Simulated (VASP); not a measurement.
# CdPt (P4/mmm) in VASP: further runs

Runs on CdPt. Level: PBEsol. Tasks: single point.

Program: VASP 6.6.1. These are calculated values, not measurements. Logs are shortened: lines on timing, memory, paths and dates and some standing lists are left out, and cuts for length are marked.

### Step 1. The cell of the first run

It takes space group P4/mmm (No. 123, tetragonal). The conventional cell has a = 2.888 Å, b = 2.888 Å, c = 3.787 Å, α = 90.00°, β = 90.00°, γ = 90.00°. Cd (site symmetry 4/mmm) has 8 Pt at 2.79 Å and 6 Cd at 2.89 to 3.79 Å within 3.8 Å. Within 3.8 Å of Pt (site symmetry 4/mmm) lie 8 Cd at 2.79 Å and 6 Pt at 2.89 to 3.79 Å.

### Step 2. Single point, PBEsol

INCAR

```
SYSTEM = CdPt
PREC = Accurate
ENCUT = 520
EDIFF = 1E-6
ISMEAR = -1
SIGMA = 0.15
LREAL = .False.
LASPH = .True.
NELM = 60
ALGO = Normal
ISIF = 2
LWAVE = .False.
LCHARG = .False.
GGA = PS
NBANDS = 18
```

KPOINTS

```
Automatic mesh
0
Gamma
  10 10 8
  0 0 0
```

POSCAR

```
CdPt
1.0
    2.8884112761      0.0000000000      0.0000000000
    0.0000000000      2.8884112761      0.0000000000
    0.0000000000      0.0000000000      3.7867249829
Cd Pt
1 1
Direct
    0.0000000000      0.0000000000      0.0000000000
    0.5000000000      0.5000000000      0.5000000000
```

Potentials or basis: VASP PAW PBE potentials, release 64 (Cd, Pt).

Command:

```
cat potpaw_PBE.64/Cd/POTCAR potpaw_PBE.64/Pt/POTCAR > POTCAR
mpirun -np 1 vasp_std > vasp.out
```

OUTCAR:

```text
SYSTEM = CdPt
   PREC = Accurate
   ENCUT = 520
   EDIFF = 1E-6
   ISMEAR = -1
   LREAL = .False.
   LASPH = .True.
   NELM = 60
   ISIF = 2
   GGA = PS

 ion  position               nearest neighbor table
   1  0.000  0.000  0.000-   2 2.79   2 2.79   2 2.79   2 2.79   2 2.79   2 2.79   2 2.79   2 2.79

   2  0.500  0.500  0.500-   1 2.79   1 2.79   1 2.79   1 2.79   1 2.79   1 2.79   1 2.79   1 2.79

  LATTYP: Found a simple tetragonal cell.
 ALAT       =     2.8884112761
 C/A-ratio  =     1.3110061625

  Lattice vectors:

 A1 = (   2.8884112761,   0.0000000000,   0.0000000000)
 A2 = (   0.0000000000,   2.8884112761,   0.0000000000)
 A3 = (   0.0000000000,   0.0000000000,   3.7867249829)

Analysis of symmetry for initial positions (statically):
=====================================================================
 Subroutine PRICEL returns:
 Original cell was already a primitive cell.

 Routine SETGRP: Setting up the symmetry group for a
 simple tetragonal supercell.

 Subroutine GETGRP returns: Found 16 space group operations
 (whereof 16 operations were pure point group operations)
 out of a pool of 16 trial point group operations.

The static configuration has the point symmetry D_4h.

Analysis of symmetry for dynamics (positions and initial velocities):
=====================================================================
 Subroutine PRICEL returns:
 Original cell was already a primitive cell.

 Routine SETGRP: Setting up the symmetry group for a
 simple tetragonal supercell.

 Subroutine GETGRP returns: Found 16 space group operations
 (whereof 16 operations were pure point group operations)
 out of a pool of 16 trial point group operations.

The dynamic configuration has the point symmetry D_4h.

 Subroutine INISYM returns: Found 16 space group operations
 (whereof 16 operations are pure point group operations),
 and found     1 'primitive' translations

----------------------------------------------------------------------------------------

                                     Primitive cell

  volume of cell :      31.5923

  direct lattice vectors                    reciprocal lattice vectors
     2.888411276  0.000000000  0.000000000     0.346211084  0.000000000  0.000000000
     0.000000000  2.888411276  0.000000000     0.000000000  0.346211084  0.000000000
     0.000000000  0.000000000  3.786724983     0.000000000  0.000000000  0.264080440

  length of vectors
     2.888411276  2.888411276  3.786724983     0.346211084  0.346211084  0.264080440

  position of ions in fractional coordinates (direct lattice)
     0.000000000  0.000000000  0.000000000
     0.500000000  0.500000000  0.500000000

  ion indices of the primitive-cell ions
   primitive index   ion index
                 1           1
                 2           2

----------------------------------------------------------------------------------------

 KPOINTS: Automatic mesh

Automatic generation of k-mesh.
 Grid dimensions read from file:
 generate k-points for:   10   10    8

 Generating k-lattice:

  Cartesian coordinates                     Fractional coordinates (reciprocal lattice)
     0.034621108  0.000000000  0.000000000     0.100000000  0.000000000  0.000000000
     0.000000000  0.034621108  0.000000000     0.000000000  0.100000000  0.000000000
     0.000000000  0.000000000  0.033010055     0.000000000  0.000000000  0.125000000

  Length of vectors
     0.034621108  0.034621108  0.033010055

  Shift w.r.t. Gamma in fractional coordinates (k-lattice)
     0.000000000  0.000000000  0.000000000

 Subroutine IBZKPT returns following result:
 ===========================================

 Found    105 irreducible k-points:

 Following reciprocal coordinates:
            Coordinates               Weight
  0.000000  0.000000  0.000000      1.000000
  0.100000  0.000000  0.000000      4.000000
  0.200000  0.000000  0.000000      4.000000
  0.300000  0.000000  0.000000      4.000000
  0.400000  0.000000  0.000000      4.000000
  0.500000  0.000000  0.000000      2.000000
[... 16 lines left out ...]
  0.100000  0.000000  0.125000      8.000000
  0.200000  0.000000  0.125000      8.000000
 [... further k-points ...]
   k-points           NKPTS =    105   k-points in BZ     NKDIM =    105   number of bands    NBANDS=     18
   number of dos      NEDOS =    301   number of ions     NIONS =      2
   total plane-waves  NPLWV =  16128
   dimension x,y,z NGX =    24 NGY =   24 NGZ =   28
   dimension x,y,z NGXF=    48 NGYF=   48 NGZF=   56
   ions per type =               1   1
   NGX,Y,Z   is equivalent  to a cutoff of  13.81, 13.81, 12.29 a.u.
   NGXF,Y,Z  is equivalent  to a cutoff of  27.63, 27.63, 24.59 a.u.
 SYSTEM =  CdPt
   PREC   = accura    normal or accurate (medium, high low for compatibility)
   ISTART =      0    job   : 0-new  1-cont  2-samecut
   ICHARG =      2    charge: 1-file 2-atom 10-const
   ISPIN  =      1    spin polarized calculation?
   LNONCOLLINEAR =      F non collinear calculations
   LSORBIT =      F    spin-orbit coupling
   LASPH  =      T    aspherical Exc in radial PAW
   ENCUT  =  520.0 eV  38.22 Ry    6.18 a.u.   5.37  5.37  7.04*2*pi/ulx,y,z
   NELM   =     60;   NELMIN=  2; NELMDL= -5     # of ELM steps
   EDIFF  = 0.1E-05   stopping-criterion for ELM
   LREAL  =      F    real-space projection
   EDIFFG = 0.1E-04   stopping-criterion for IOM
   NSW    =      0    number of steps for IOM
   IBRION =     -1    ionic relax: 0-MD 1-quasi-New 2-CG
   NFREE  =      0    steps in history (QN), initial steepest desc. (CG)
   ISIF   =      2    stress and relaxation
   ISYM   =      2    0-nonsym 1-usesym 2-fastsym
   POTIM  = 0.5000    time-step for ionic-motion
   TEBEG  =    0.0;   TEEND  =   0.0 temperature during run
   PSTRESS=    0.0 pullay stress
   NELECT =      22.0000    total number of electrons
   NUPDOWN=      -1.0000    fix difference up-down
   EMIN   =  10.00;   EMAX   =-10.00  energy-range for DOS
   EFERMI =   0.00;   METHOD = LEGACY
   ISMEAR =    -1;   SIGMA  =   0.15  broadening in eV -4-tet -1-fermi 0-gaus
   EFERMI_NEDOS =   21; number of points for ismear=-14 and -15
   IALGO  =     38    algorithm
   IMIX   =      4    mixing-type and parameters
     AMIX     =   0.40;   BMIX     =  1.00
     AMIX_MAG =   1.60;   BMIX_MAG =  1.00
  volume/ion in A,a.u.               =      15.80       106.60
  Fermi-wavevector in a.u.,A,eV,Ry     =   1.451070  2.742125 28.648495  2.105605
  Thomas-Fermi vector in A             =   2.568610
   LORBIT       =      0    0 simple, 1 ext, 2 COOP (PROOUT), +10 PAW based schemes
   GGA     = PS    functional components
   LHFCALC =     F    Hartree Fock is set to
   AEXX    =    0.0000 exact exchange contribution
   IVDW    =     0    specifies the selected vdW correction
   LEPSILON=     F    determine dielectric tensor
   LRPA    =     F    only Hartree local field effects (RPA)
 non-spin polarized calculation
  energy-cutoff  :      520.00
  volume of cell :       31.59
 maximum number of plane-waves:       870
 NGX is ok and might be reduce to    24
   NGX = 11   NGY = 11   NGZ = 15

 number of electron      21.9999987 magnetization

 Free energy of the ion-electron system (eV)
  ---------------------------------------------------
  ext. energy  EPLUGINS =         0.00000000
  ---------------------------------------------------
  free energy    TOTEN  =        -8.74117643 eV

  energy without entropy =       -8.70323304  energy(sigma->0) =       -8.72220474

 E-fermi :   7.3341     XC(G=0): -13.1416

 val. band max:        7.3330417311   @ k =   0.3000   0.2000   0.5000
 cond. band min:       7.3536542879   @ k =   0.5000   0.2000   0.2500
 fundamental gap:      0.0206125568
 Fermi energy:         7.3341255012

 k-point     1 :       0.0000    0.0000    0.0000
  band No.  band energies     occupation
      1      -2.8721      2.00000
      2      -2.4595      2.00000
      3      -2.2108      2.00000
      4      -1.0977      2.00000
      5      -1.0977      2.00000
      6      -0.6861      2.00000
[... 10 lines left out ...]
     17      23.7864      0.00000
     18      24.1567      0.00000

 k-point     2 :       0.1000    0.0000    0.0000
  band No.  band energies     occupation
      1      -2.6554      2.00000
      2      -2.3740      2.00000
      3      -2.1274      2.00000
      4      -1.1582      2.00000
      5      -1.0741      2.00000
      6      -0.7369      2.00000
[... 10 lines left out ...]
     17      23.5462      0.00000
     18      25.3947      0.00000

 k-point     3 :       0.2000    0.0000    0.0000
  band No.  band energies     occupation
      1      -2.3113      2.00000
      2      -1.9267      2.00000
      3      -1.8389      2.00000
      4      -1.3126      2.00000
      5      -1.0112      2.00000
      6      -0.8675      2.00000
[... 10 lines left out ...]
     17      23.1525      0.00000
     18      24.9820      0.00000

 k-point     4 :       0.3000    0.0000    0.0000
  band No.  band energies     occupation
      1      -2.1403      2.00000
      2      -1.5457      2.00000
      3      -1.4961      2.00000
      4      -1.0242      2.00000
      5      -0.9314      2.00000
      6      -0.8418      2.00000
[... 375 lines left out ...]
      4      -1.0793      2.00000
      5      -1.0793      2.00000
      6      -0.6804      2.00000
[... 10 lines left out ...]
     17      23.6142      0.00000
     18      24.7025      0.00000

 k-point    23 :       0.1000    0.0000    0.1250
  band No.  band energies     occupation
      1      -2.4965      2.00000
      2      -2.3399      2.00000
      3      -2.0534      2.00000
      4      -1.1277      2.00000
      5      -1.0626      2.00000
      6      -0.7321      2.00000
[... 10 lines left out ...]
     17      23.9765      0.00000
     18      24.5822      0.00000

 k-point    24 :       0.2000    0.0000    0.1250
  band No.  band energies     occupation
      1      -2.2882      2.00000
      2      -1.8667      2.00000
      3      -1.7995      2.00000
      4      -1.1651      2.00000
      5      -1.0238      2.00000
      6      -0.8596      2.00000
[... 10 lines left out ...]
     17      23.7489      0.00000
     18      23.9914      0.00000

 [... further k-points ...]

------------------------ aborting loop because EDIFF is reached ----------------------------------------

  FORCE on cell =-STRESS in cart. coord.  units (eV):
  Direction    XX          YY          ZZ          XY          YZ          ZX
  --------------------------------------------------------------------------------------
  -------------------------------------------------------------------------------------
  Total        2.2135210      2.2135210      2.2966994      0.0000000     -0.0000000      0.0000000
  in kB      112.2567332    112.2567332    116.4750493      0.0000000     -0.0000000      0.0000000
  external PRESSURE =     113.6628385 kB  Pullay stress =       0.0000000 kB

 VOLUME and BASIS-vectors are now :
 -----------------------------------------------------------------------------
  energy-cutoff  :      520.00
  volume of cell :       31.59
      direct lattice vectors                 reciprocal lattice vectors
     2.888411276  0.000000000  0.000000000     0.346211084  0.000000000  0.000000000
     0.000000000  2.888411276  0.000000000     0.000000000  0.346211084  0.000000000
     0.000000000  0.000000000  3.786724983     0.000000000  0.000000000  0.264080440

 POSITION                                       TOTAL-FORCE (eV/Angst)
 -----------------------------------------------------------------------------------
      0.00000      0.00000      0.00000         0.000000      0.000000      0.000000
      1.44421      1.44421      1.89336         0.000000      0.000000      0.000000
 -----------------------------------------------------------------------------------
    total drift:                                0.000000      0.000000     -0.000000

  FREE ENERGIE OF THE ION-ELECTRON SYSTEM (eV)
  ---------------------------------------------------
  free  energy   TOTEN  =        -8.7411764317 eV

  energy  without entropy=       -8.7032330431  energy(sigma->0) =       -8.72220474
```

It took 18 s on 1 thread of Intel Xeon 6975P-C (Granite Rapids), shared host; peak memory 0.19 GiB.

Results:

```yaml
Free_energy: -8.7412 eV
Pressure: 11.4 GPa
Band_gap_on_the_k_mesh: zero (bands 11 and 12 overlap by 5.87 eV)
```

Caveat: the cell stands under pressure; the PAW data sets were made with another functional, which shifts forces and pressure a little; spin-orbit coupling is left out, which moves the levels of the heavy elements.

### Step 3. Single point, PBEsol

This run uses another cell than the first one, of 16.18 Å³/atom.

INCAR

```
PREC = Accurate ; ENCUT = 520
EDIFF = 1E-6 ; ISMEAR = -1
SIGMA = 0.15 ; LREAL = False
LASPH = True ; NELM = 60
ALGO = Normal ; ISIF = 2
LWAVE = False ; LCHARG = False
GGA = PS ; NBANDS = 18
```

KPOINTS

```
Automatic mesh
0
Gamma
  10 10 8
```

POSCAR

```
CdPt
1.0
    2.9123385370      0.0000000000      0.0000000000
    0.0000000000      2.9123385370      0.0000000000
    0.0000000000      0.0000000000      3.8158238085
Cd Pt
1 1
Direct
    0.0000000000      0.0000000000      0.0000000000
    0.5000000000      0.5000000000      0.5000000000
```

Potentials or basis: VASP PAW PBE potentials, release 64 (Cd, Pt).

Command:

```
cat potpaw_PBE.64/Cd/POTCAR potpaw_PBE.64/Pt/POTCAR > POTCAR
mpirun -np 1 vasp_std > vasp.out
```

Run time: 23 s. Hardware: 1 thread of Intel Xeon 6975P-C (Granite Rapids), shared host; peak memory 0.19 GiB.

Results (log left out):

```yaml
Free_energy: -8.7836 eV
Pressure: 6.2 GPa
Band_gap_on_the_k_mesh: zero (bands 11 and 12 overlap by 5.71 eV)
```

Stress tensor (GPa, compression positive):
```
6.07 0.00 0.00
0.00 6.07 0.00
0.00 0.00 6.44
```

Levels at points of the mesh, in eV from the Fermi level:
| k point | band 8 | band 9 | band 10 | band 11 | band 12 | band 13 | band 14 | band 15 |
| --- | --- | --- | --- | --- | --- | --- | --- | --- |
| (0.00, 0.00, 0.00) | -3.64 | -1.37 | -1.37 | -0.81 | 1.50 | 7.62 | 8.96 | 8.96 |
| (0.50, 0.00, 0.00) | -3.98 | -3.31 | -2.35 | -1.62 | 1.11 | 8.91 | 9.15 | 10.27 |
| (0.50, 0.50, 0.00) | -2.20 | -1.98 | 0.02 | 0.02 | 0.20 | 5.18 | 6.39 | 9.45 |
| (0.00, 0.00, 0.50) | -4.59 | -2.44 | -2.15 | -2.15 | -0.90 | 14.01 | 14.11 | 14.11 |
| (0.50, 0.00, 0.50) | -1.89 | -1.82 | -1.35 | -1.31 | -1.16 | 2.93 | 4.10 | 14.15 |
| (0.50, 0.50, 0.50) | -4.55 | -1.65 | 0.21 | 4.18 | 5.36 | 5.36 | 5.85 | 6.26 |

Caveat: the cell stands under pressure; the PAW data sets were made with another functional, which shifts forces and pressure a little; spin-orbit coupling is left out, which moves the levels of the heavy elements.

### Step 4. Single point, PBEsol

This run uses another cell than the first one, of 16.45 Å³/atom.

INCAR

```
ALGO = Normal ; EDIFF = 1E-6
ENCUT = 520 ; GGA = PS
ISIF = 2 ; ISMEAR = -1
LASPH = T ; LCHARG = F
LREAL = F ; LWAVE = F
NBANDS = 18 ; NELM = 80
PREC = Accurate ; SIGMA = 0.15
```

KPOINTS

```
k-points
0
Gamma
  10 10 8
```

POSCAR

```
CdPt
1.0
    2.9284631621      0.0000000000      0.0000000000
    0.0000000000      2.9284631621      0.0000000000
    0.0000000000      0.0000000000      3.8351988236
Cd Pt
1 1
Direct
    0.0000000000      0.0000000000      0.0000000000
    0.5000000000      0.5000000000      0.5000000000
```

Command:

```
cat potpaw_PBE.64/Cd/POTCAR potpaw_PBE.64/Pt/POTCAR > POTCAR
mpirun -np 1 vasp_std > vasp.out
```

Run time: 19 s. Hardware: 1 thread of Intel Xeon 6975P-C (Granite Rapids), shared host; peak memory 0.19 GiB.

Results (log left out):

```
Free energy            : -8.7989 eV
Pressure               : 3.1 GPa
Band gap on the k mesh : zero (bands 11 and 12 overlap by 5.61 eV)
```

Stress tensor (GPa, compression positive):
```
2.98 0.00 0.00
0.00 2.98 0.00
0.00 0.00 3.31
```

Levels at points of the mesh, in eV from the Fermi level:
```csv
k point,band 9,band 10,band 11,band 12,band 13,band 14
"(0.00, 0.00, 0.00)",-1.35,-1.35,-0.80,1.53,7.47,8.90
"(0.50, 0.00, 0.00)",-3.28,-2.29,-1.59,1.07,8.83,9.05
"(0.50, 0.50, 0.00)",-1.96,0.06,0.06,0.18,5.06,6.23
"(0.00, 0.00, 0.50)",-2.38,-2.11,-2.11,-0.89,13.91,13.98
"(0.50, 0.00, 0.50)",-1.79,-1.34,-1.30,-1.10,2.84,4.00
"(0.50, 0.50, 0.50)",-1.61,0.19,4.10,5.31,5.31,5.73
```

Caveat: the cell stands under pressure; the PAW data sets were made with another functional, which shifts forces and pressure a little; spin-orbit coupling is left out, which moves the levels of the heavy elements.

### Step 5. Single point, PBEsol

This run uses another cell than the first one, of 16.64 Å³/atom.

INCAR

```
SYSTEM = CdPt
  PREC = Accurate
  ENCUT = 520
  EDIFF = 1E-7
  ISMEAR = -1
  SIGMA = 0.15
  LREAL = .False.
  LASPH = .True.
  NELM = 60
  ALGO = Normal
  ISIF = 2
  LWAVE = .False.
  LCHARG = .False.
  GGA = PS
  NBANDS = 18
```

KPOINTS

```
Automatic mesh
0
Gamma
  10 10 8
  0 0 0
```

POSCAR

```
CdPt
1.0
    2.9401140526      0.0000000000      0.0000000000
    0.0000000000      2.9401140526      0.0000000000
    0.0000000000      0.0000000000      3.8490753004
Cd Pt
1 1
Direct
    0.0000000000      0.0000000000      0.0000000000
    0.5000000000      0.5000000000      0.5000000000
```

Command:

```
cat potpaw_PBE.64/Cd/POTCAR potpaw_PBE.64/Pt/POTCAR > POTCAR
mpirun -np 1 vasp_std > vasp.out
```

Wall time 21 s (1 thread of Intel Xeon 6975P-C (Granite Rapids), shared host); peak memory 0.19 GiB.

Results (log left out):

```yaml
Free_energy: -8.8040 eV
Pressure: 1.0 GPa
Band_gap_on_the_k_mesh: zero (bands 11 and 12 overlap by 5.53 eV)
```

Stress tensor (GPa, compression positive):
```
0.92 0.00 0.00
0.00 0.92 0.00
0.00 0.00 1.23
```

Levels at points of the mesh, in eV from the Fermi level:
```tsv
k point	band 7	band 8	band 9	band 10	band 11	band 12	band 13	band 14	band 15	band 16
(0.00, 0.00, 0.00)	-4.13	-3.53	-1.34	-1.34	-0.80	1.55	7.36	8.85	8.85	15.32
(0.50, 0.00, 0.00)	-3.99	-3.81	-3.26	-2.26	-1.56	1.05	8.78	8.98	10.04	10.84
(0.50, 0.50, 0.00)	-2.16	-2.16	-1.94	0.08	0.08	0.17	4.98	6.13	9.36	10.43
(0.00, 0.00, 0.50)	-5.99	-4.40	-2.34	-2.07	-2.07	-0.88	13.84	13.86	13.86	13.89
(0.50, 0.00, 0.50)	-3.81	-1.77	-1.77	-1.33	-1.29	-1.06	2.78	3.92	14.11	14.38
(0.50, 0.50, 0.50)	-4.38	-4.38	-1.59	0.17	4.04	5.28	5.28	5.64	6.16	6.23
```

Caveat: the PAW data sets were made with another functional, which shifts forces and pressure a little; spin-orbit coupling is left out, which moves the levels of the heavy elements.

### Step 6. Overview

| cell | gap on the mesh (eV) | pressure (GPa) |
| --- | --- | --- |
| a = 2.888, b = 2.888, c = 3.787 Å, 2 atoms | none | 11.4 |
| a = 2.912, b = 2.912, c = 3.816 Å, 2 atoms | none | 6.2 |
| a = 2.928, b = 2.928, c = 3.835 Å, 2 atoms | none | 3.1 |
| a = 2.940, b = 2.940, c = 3.849 Å, 2 atoms | none | 1.0 |

Alike in all rows: task single point; level PBEsol; potentials or basis VASP PAW PBE potentials, release 64 (Cd, Pt); no spin polarisation; k mesh 10 × 10 × 8; cutoff (eV) 520; smearing fermi-dirac 0.15 eV.

Caveats: the PAW data sets were made with another functional, which shifts forces and pressure a little; spin-orbit coupling is left out, which moves the levels of the heavy elements; the cell stands under pressure (at least some runs).

Total energies depend on the potentials used, so only differences within one code and one set of settings carry meaning.
